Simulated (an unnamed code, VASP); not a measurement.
**AlP: VASP beside the unnamed code**

One calculation is typed for both programs; each brings its own data sets and cutoff. How far apart do they land? The cell is taken from a series of VASP runs on this material, whose earlier steps may have relaxed, scaled or displaced it; both programs get it as it stands.

Main program and level: unnamed code; plane waves, with VASP 6.6.1 beside it; relaxation of cell and atoms at LDA.

**1. Starting point**

The structure is cubic, space group F-43m (No. 216). The conventional cell has a = 5.435 Å, b = 5.435 Å, c = 5.435 Å, α = 90.00°, β = 90.00°, γ = 90.00°. Nearest to P lie 4 Al at 2.35 Å. Nearest to Al lie 4 P at 2.35 Å. Farther neighbours are not listed.

Coordinates:

```xyz
2
Lattice="0.0000 2.7175 2.7175 2.7175 0.0000 2.7175 2.7175 2.7175 0.0000" Properties=species:S:1:pos:R:3 pbc="T T T"
P     1.3588    1.3588    1.3588
Al    0.0000    0.0000    0.0000
```

**2. VASP: relaxation of cell and atoms, LDA**

The relaxed volume is the usual yardstick between codes: its relative difference is about their pressure difference at one cell divided by the bulk modulus.

Lines of VASP's logs that name or quote its potential files are left out.

File INCAR:

```
SYSTEM = AlP
PREC = Accurate
ENCUT = 450
EDIFF = 1E-06
NELM = 100
ISMEAR = 0
SIGMA = 0.03
LREAL = .FALSE.
ALGO = Normal
GGA = CA
NBANDS = 10
LORBIT = 11
LWAVE = .FALSE.
LCHARG = .FALSE.
KPAR = 4
IBRION = 2
NSW = 50
ISIF = 3
EDIFFG = -0.006
```

File POSCAR:

```
AlP
1.0
    0.0000000000      2.7175219574      2.7175219574
    2.7175219574      0.0000000000      2.7175219574
    2.7175219574      2.7175219574      0.0000000000
P Al
1 1
Direct
    0.2500000000      0.2500000000      0.2500000000
    0.0000000000      0.0000000000      0.0000000000
```

File KPOINTS:

```
Automatic mesh
0
Gamma
8 8 8
0 0 0
```

PAW data sets: P and Al (LDA family, release 64).

Run with:

```
> mpirun -np 4 vasp_std
```

Numbers of over 12 decimals in the logs are rounded to 6 here.

Output:

```text
[banner, memory and clock lines left out]
running    4 mpi-ranks, on    1 nodes
 distrk:  each k-point on    1 cores,    4 groups
 distr:  one band on    1 cores,    1 groups

 POSCAR found type information on POSCAR P Al
 POSCAR found :  2 types and       2 ions
 LDA part: xc-table for (Slater(with rela. corr.)+CA(PZ))
 , standard interpolation
 POSCAR, INCAR and KPOINTS ok, starting setup
 FFT: planning ... GRIDC
 FFT: planning ... GRID_SOFT
 FFT: planning ... GRID
 WAVECAR not read
 entering main loop
       N       E                     dE             d eps       ncg     rms          rms(c)
DAV:   1     0.935932016874E+01    0.93593E+01   -0.29064E+03   588   0.541E+02
DAV:   2    -0.110670153553E+02   -0.20426E+02   -0.19728E+02   804   0.883E+01
DAV:   3    -0.118437129200E+02   -0.77670E+00   -0.77561E+00   736   0.173E+01
DAV:   4    -0.118494667625E+02   -0.57538E-02   -0.57532E-02   748   0.180E+00
DAV:   5    -0.118495172502E+02   -0.50488E-04   -0.50487E-04   698   0.147E-01    0.470E+00
DAV:   6    -0.114832108568E+02    0.36631E+00   -0.73018E-01   644   0.337E+00    0.293E+00
DAV:   7    -0.114174386953E+02    0.65772E-01   -0.23290E-01   728   0.204E+00    0.146E+00
DAV:   8    -0.114123686550E+02    0.50700E-02   -0.17803E-02   626   0.660E-01    0.186E-01
DAV:   9    -0.114122070498E+02    0.16161E-03   -0.11867E-03   632   0.185E-01    0.574E-02
DAV:  10    -0.114122205441E+02   -0.13494E-04   -0.41903E-05   680   0.365E-02    0.171E-02
DAV:  11    -0.114122225614E+02   -0.20172E-05   -0.45106E-06   668   0.122E-02    0.130E-02
DAV:  12    -0.114122223286E+02    0.23275E-06   -0.14457E-06   342   0.528E-03
   1 F= -.11412222E+02 E0= -.11412222E+02  d E =-.114122E+02
 curvature:   0.00 expect dE= 0.000E+00 dE for cont linesearch  0.000E+00
 trial: gam= 0.00000 g(F)=  0.145E-50 g(S)=  0.472E-07 ort = 0.000E+00 (trialstep = 0.100E+01)
 search vector abs. value=  0.473E-07
 reached required accuracy - stopping structural energy minimisation
```

Hardware: 4 MPI ranks of Intel Xeon 6975P-C (Granite Rapids), shared host.

Parts of OUTCAR (step 2):

```text
ion  position               nearest neighbor table
   1  0.250  0.250  0.250-   2 2.35   2 2.35   2 2.35   2 2.35
   2  0.000  0.000  0.000-   1 2.35   1 2.35   1 2.35   1 2.35

  LATTYP: Found a face centered cubic cell.
 ALAT       =     5.4350439148

 Subroutine GETGRP returns: Found 24 space group operations
 (whereof 24 operations were pure point group operations)

The static configuration has the point symmetry T_d .

 Found     29 irreducible k-points:

   k-points           NKPTS =     29   k-points in BZ     NKDIM =     29   number of bands    NBANDS=     10

   dimension x,y,z NGX =    28 NGY =   28 NGZ =   28
   dimension x,y,z NGXF=    56 NGYF=   56 NGZF=   56

   ENCUT  =  450.0 eV  33.07 Ry    5.75 a.u.   6.65  6.65  6.65*2*pi/ulx,y,z

   NELECT =       8.0000    total number of electrons

 k-points in reciprocal lattice and weights: Automatic mesh
   0.00000000  0.00000000  0.00000000       0.002
   0.12500000  0.00000000  0.00000000       0.016
   0.25000000  0.00000000  0.00000000       0.016
   0.37500000  0.00000000  0.00000000       0.016
   0.50000000  0.00000000  0.00000000       0.008
   0.12500000  0.12500000  0.00000000       0.012
   0.25000000  0.12500000  0.00000000       0.047
   0.37500000  0.12500000  0.00000000       0.047
   0.50000000  0.12500000  0.00000000       0.047
[...]
-0.37500000  0.50000000  0.12500000       0.023
  -0.25000000  0.50000000  0.25000000       0.012

 average (electrostatic) potential at core
       1 -83.6257       2 -73.1282

 E-fermi :   4.7558

 k-point     1 :       0.0000    0.0000    0.0000
  band No.  band energies     occupation
      1      -7.0070      2.00000
      2       4.5777      2.00000
      3       4.5777      2.00000
      4       4.5777      2.00000
      5       7.8137      0.00000
      6       9.0690      0.00000
      7       9.0690      0.00000
      8       9.0690      0.00000
      9      13.4059      0.00000
    ...

 k-point     2 :       0.1250    0.0000    0.0000
  band No.  band energies     occupation
      1      -6.8309      2.00000
      2       3.3264      2.00000
      3       4.4257      2.00000
      4       4.4257      2.00000
      5       8.2194      0.00000
      6       9.3569      0.00000
      7       9.3569      0.00000
      8       9.6075      0.00000
      9      12.8890      0.00000
    ...

 k-point     3 :       0.2500    0.0000    0.0000
  band No.  band energies     occupation
      1      -6.3340      2.00000
      2       1.3428      2.00000
      3       4.1259      2.00000
      4       4.1259      2.00000
      5       7.8168      0.00000
      6       9.6608      0.00000
      7       9.6608      0.00000
      8      11.4473      0.00000
      9      12.8570      0.00000
    ...

  Total       -0.0008079     -0.0008079     -0.0008079      0.0000000      0.0000000     -0.0000000
  in kB       -0.0322510     -0.0322510     -0.0322510      0.0000000      0.0000000     -0.0000000
  external PRESSURE =      -0.0322510 kB  Pullay stress =       0.0000000 kB

  energy-cutoff  :      450.00
  volume of cell :       40.14
      direct lattice vectors                 reciprocal lattice vectors
     0.000000000  2.717521957  2.717521957    -0.183991154  0.183991154  0.183991154
     2.717521957  0.000000000  2.717521957     0.183991154 -0.183991154  0.183991154
     2.717521957  2.717521957  0.000000000     0.183991154  0.183991154 -0.183991154

 POSITION                                       TOTAL-FORCE (eV/Angst)
 -----------------------------------------------------------------------------------
      1.35876      1.35876      1.35876        -0.000000     -0.000000      0.000000
      0.00000      0.00000      0.00000         0.000000      0.000000     -0.000000
 -----------------------------------------------------------------------------------
    total drift:                               -0.000000     -0.000000     -0.000000

  FREE ENERGIE OF THE ION-ELECTRON SYSTEM (eV)
  ---------------------------------------------------
  free  energy   TOTEN  =       -11.4122223286 eV

  energy  without entropy=      -11.4122223286  energy(sigma->0) =      -11.41222233

 reached required accuracy - stopping structural energy minimisation

 total charge
# of ion       s       p       d       tot
------------------------------------------
    1        1.015   1.603   0.000   2.617
    2        0.404   0.399   0.000   0.803
--------------------------------------------------
tot          1.419   2.001   0.000   3.420

[... 3 further parts left out ...]
```

The run keeps the 24 symmetry operations of its start, so it cannot find a distortion of lower symmetry.

**3. The unnamed code: relaxation of cell and atoms, LDA**

The unnamed code runs on its default PAW (the set named soft_2) files.

The same cell, functional (in two slightly different forms), mesh and smearing now go to the unnamed code, which takes its cutoff from its data sets.

File input.yaml:

```yaml
crystal:
  lattice:
    - [0.0, 2.7175219574, 2.7175219574]
    - [2.7175219574, 0.0, 2.7175219574]
    - [2.7175219574, 2.7175219574, 0.0]
  atoms:
    - { symbol: P, position: [0.25, 0.25, 0.25] }
    - { symbol: Al, position: [0.0, 0.0, 0.0] }
hamiltonian:
  xc: lda
  pseudopotentials: { kind: paw }
kpoints:
  mp_grid: { grid: [8, 8, 8] }
scf:
  occupations: { method: gaussian, width: 0.03 }
relax:
  f_tol: 0.01
  max_steps: 60
  cell: { stress_tol: 0.05 }
output:
  forces: true
  stress: true
  write_density: true
  write_potential: true
  elf: true
  volumetric_format: npy
```

Run with:

```
> dft run input.yaml --threads 4 --pin off --max-ram 9216MiB --backend cpu --events-out ev --progress --plain --runs-dir out
```

Output:

```text
Engine: dft, aarch64-unknown-linux-gnu
Pseudopotentials: kind: paw
Pseudopotential: P, paw, valence charge 5, recommended cutoff 420 eV (normal), P.paw
Pseudopotential: Al, paw, valence charge 3, recommended cutoff 420 eV (normal), Al.paw
Functional definition: SPW92
  exchange = slater_x
  correlation = pw_c
Crystal: 2 atoms, lattice volume = 40.137 Å³
Basis set: ecut = 420 eV, 749 PW (Γ)
Bands: 8, of which v1, the nominal top of the filled ones, is band 4 counted from 1 (3 counted from 0)
Symmetry: 24 space group operations
Space group: F-43m (ITA 216), of the structure as read, at distance tolerance 3.4e-5 Å
k-points: 29 of 512 (time reversal used)
Non-local potential: P, projectors of the file, l = 0: 2, l = 1: 2, l = 2: 2
Non-local potential: Al, projectors of the file, l = 0: 2, l = 1: 2, l = 2: 1
PAW form: soft (Blöchl's): semilocal exchange-correlation on the pseudo side does not see the compensation charge
PAW frozen core: P, regenerated for the run's functional, and the local potential with it (the file was generated under x = pbe(κ = 0.804, μ = 0.219515), c = pbe(β = 0.066725))
PAW frozen core: Al, regenerated for the run's functional, and the local potential with it (the file was generated under x = pbe(κ = 0.804, μ = 0.219515), c = pbe(β = 0.066725))
PAW one-centre angular grid: P, 110 points (default); XC on 64 Gauss nodes
PAW one-centre angular grid: Al, 110 points (default); XC on 64 Gauss nodes
Initial density: superposition of atomic densities (neutral atoms: chi_scale 0, normalization atom), corrected by the library's trained network
Initial wavefunctions: pseudopotential atomic-orbital guess
Functional: x = slater, c = lda
SCF iter   1: F=—  HF=-1240.043631 eV  |F-HF|=—  |Δ(HF+E_count)|=         —  Δρ=4.29e-3  dr2=7.32e-3  ethr=1.77e-3  ⟨swp⟩=6.4  Hψ=2248  notcnv=0
preconditioner: auto → none  [insulator: Δε(μ)=1.385 eV  Ē_g=9.932 eV  σ=0.030 eV  W_gap=1.00  n_scr=8 (ndim 8)  ℏωp=16.6 eV  f_vac=0.000  D(μ)=0.00/eV (n_scr^D=0)  ε∞_Penn≈3.8]
SCF iter   2: F=—  HF=-1240.041528 eV  |F-HF|=—  |Δ(HF+E_count)|=   2.10e-3  Δρ=1.93e-3  dr2=8.99e-4  ethr=9.15e-5  ⟨swp⟩=2.5  Hψ=638  notcnv=0
SCF iter   3: F=—  HF=-1240.041343 eV  |F-HF|=—  |Δ(HF+E_count)|=   1.85e-4  Δρ=4.82e-4  dr2=7.97e-5  ethr=1.12e-5  ⟨swp⟩=1.8  Hψ=294  notcnv=0
SCF iter   4: F=—  HF=-1240.041331 eV  |F-HF|=—  |Δ(HF+E_count)|=   1.28e-5  Δρ=3.24e-5  dr2=3.59e-7  ethr=9.96e-7  ⟨swp⟩=2.0  Hψ=322  notcnv=0
iter 5 did not close the SCF: its close was put off for the readings that it lacked (scf_convergence_deferred on its scf_iter line)
SCF iter   5: F=-1240.041331 eV  HF=-1240.041331 eV  |F-HF|=7.72e-9  |Δ(HF+E_count)|=   9.53e-8  Δρ=6.98e-6  dr2=1.57e-8  ethr=4.49e-9  ⟨swp⟩=2.1  Hψ=365  notcnv=0
SCF iter   6: F=-1240.041331 eV  HF=-1240.041331 eV  |F-HF|=1.25e-10  |Δ(HF+E_count)|=   4.85e-9  Δρ=6.06e-7  dr2=2.36e-10  ethr=1.97e-10  ⟨swp⟩=6.1  Hψ=1222  notcnv=0
SCF 1 converged in 6 iterations: F = -1240.041331 eV  dr2 = 2.36e-10
  greatest PAW one-centre occupation: 0.777 electrons in one spin orbital (limit 2), on the P atom at site 0 (counted from 0), in its partial waves of l = 0
relax step   1: F+E_penalty+E_count = -1240.04133056 eV  Δ(F+E_penalty+E_count) = +0.000e0 eV  max|allowed force component| = 1.850e-16 eV/Å  Δτ_max = 0.0000 Å  P = -0.055 GPa  Ω = 40.137 Å³  (6 SCF iters, dr2 threshold 1.00e-7 eV, accepted)
[...]
relax step   2: F+E_penalty+E_count = -1240.04133980 eV  Δ(F+E_penalty+E_count) = -9.238e-6 eV  max|allowed force component| = 5.089e-17 eV/Å  Δτ_max = 0.0000 Å  P = -0.015 GPa  Ω = 40.119 Å³  energy of the carried Pulay correction = +5.331e-6 eV  (3 SCF iters, dr2 threshold 7.57e-9 eV, accepted)
[...]
relax step   3: F+E_penalty+E_count = -1240.04133980 eV  Δ(F+E_penalty+E_count) = -4.113e-10 eV  max|allowed force component| = 6.939e-17 eV/Å  Δτ_max = 0.0000 Å  P = -0.015 GPa  Ω = 40.119 Å³  stress off target by 1.48e-2 GPa  SCF on the basis re-selected at this cell (its energy is not comparable with the rows above)  (4 SCF iters)
basis re-selected at this cell: Δ(F+E_penalty+E_count) = -4.113e-10 eV, ΔP = -0.000 GPa vs the last step (what re-selecting the basis moved, of the pressure what is left beyond the Pulay correction that the steps carried, after the strain that the cell walked since its last selection, with what the two solves' SCF thresholds leave and, on support functions, any second-order correction that the steps lacked; it is no  [...]
SCF converged after 4 iterations
Free energy (F): -1240.041340 eV
Harris-Foulkes:  -1240.041340 eV  (|F-HF|=2.05e-12)
Internal energy: -1240.041340 eV  (E = F + TS)
E sigma→0 (E₀):  -1240.041340 eV
Fermi energy:    5.712872 eV
--- Per-component energies (eV) ---
  E_band       = 4.069030
  E_kinetic    = 94.518322
  E_local      = -83.076856  (includes V_loc(G=0)·N_el)
  E_nonlocal   = 46.742450
  E_hartree    = 24.526715
  E_xc         = -100.917269
  E_vxc        = -90.669762  (∫ρ·V_xc dr)
  E_paw        = -983.600520  (= ΣΔE_a)
  E_vpaw       = -12.498552  (= ΣTr[D̂ρ^β])
  E_aug_tail   = -0.000001  (compensation charges beyond the density's cutoff)
  E_ewald      = -238.407248
  E_core_change = 0.173068  (= ΣΔE_core)
  E_smearing   = -0.000000  (= −TS)
  E_closure    = 0.000000  (closes the sum)
  Σ components = -1240.041340   (vs F -1240.041340, Δ=0.00e0)
--- Forces (eV/Å), atoms counted from 1 ---
  atom   1  P     -0.00000000     0.00000000     0.00000000
  atom   2  Al     0.00000000    -0.00000000    -0.00000000
  max |Σ_I F_I| component: 2.78e-17 eV/Å
--- Stress (GPa, compression-positive) ---
       -0.014793      -0.000000       0.000000
       -0.000000      -0.014793       0.000000
        0.000000       0.000000      -0.014793
  P = ⅓ Tr σ = -0.0148 GPa (-0.148 kbar)
--- Band table (eV; the first three rows and the last of 29) ---
  k-point 0: bands = ["-6.5870", "5.0030", "5.0030", "5.0030", "8.2301", "9.4978", "9.4978", "9.4978"]
  k-point 1: bands = ["-6.4111", "3.7514", "4.8516", "4.8516", "8.6415", "9.7843", "9.7843", "10.0307"]
  k-point 2: bands = ["-5.9149", "1.7686", "4.5527", "4.5527", "8.2403", "10.0856", "10.0856", "11.8701"]
  k-point 28: bands = ["-4.1220", "0.0098", "1.7411", "2.1082", "9.2226", "10.9113", "11.0195", "11.3038"]
--- Relaxed structure (2 steps of the walk, 2 accepted, 1 SCFs on fresh bases) ---
  F+E_penalty+E_count = -1240.04133980 eV   max|allowed force component| = 6.939e-17 eV/Å   (the final SCF, on the basis selected at the relaxed cell)
  cell:  # Å, volume = 40.1194 Å³
    - [0, 2.717116, 2.717116]
    - [2.717116, 0, 2.717116]
    - [2.717116, 2.717116, 0]
  atoms:
    - { symbol: P, position: [0.25, 0.25, 0.25] }
    - { symbol: Al, position: [0, 0, 0] }
```

Elapsed: 1.2 s, on 4 threads of Arm Neoverse V1, shared host; peak memory 0.29 GiB.

**4. Comparison**

Known differences besides the potentials themselves: the two LDA forms differ slightly; both relaxations stop at a tolerance, which leaves soft axes loose, and VASP keeps its plane-wave basis; the cutoff is 420 eV in the unnamed code and 450 eV in VASP; VASP's log shows a relativistic correction to its local exchange, the unnamed code's none; the unnamed code adds a Pulay correction to the stress that steers its cell, VASP none. Total energies have different zeros and are not compared.

The two programs side by side:

```csv
quantity,unnamed code,VASP,difference
volume (Å³),40.12,40.14,-0.04 %
"edge a after relaxation, in the typed setting (Å)",3.843,3.843,-0.02 %
```

The walks stopped with -0.01 GPa left in the unnamed code and 0.00 GPa in VASP; each walk ends within a tolerance, so the volume difference is uncertain by about these residues over the bulk modulus, most in soft cells.

**5. Outcome**

```json
{
 "difference in volume (relaxation of cell and atoms, LDA)": "-0.045 %"
}
```

**Reading.** The difference in volume is -0.045 % (relaxation of cell and atoms, LDA), within the 1.2 % picked in this series as the mark of a large difference, as far as the stopping tolerances let one tell. How closely two codes agree says nothing of how well the functional describes the real material.

[Lines on the potential files, build, host, timing and source positions are cut from VASP's logs without a mark.]

[Logs are printed without paths, hosts, clocks, repeated set-up lines and the standing remarks that a program may print on its own settings, such as how far it seeks lower states.]

[Hosts, paths, dates, database ids (printed as entryN), source tags and the programs' standing remarks are cut or masked in the printed files.]
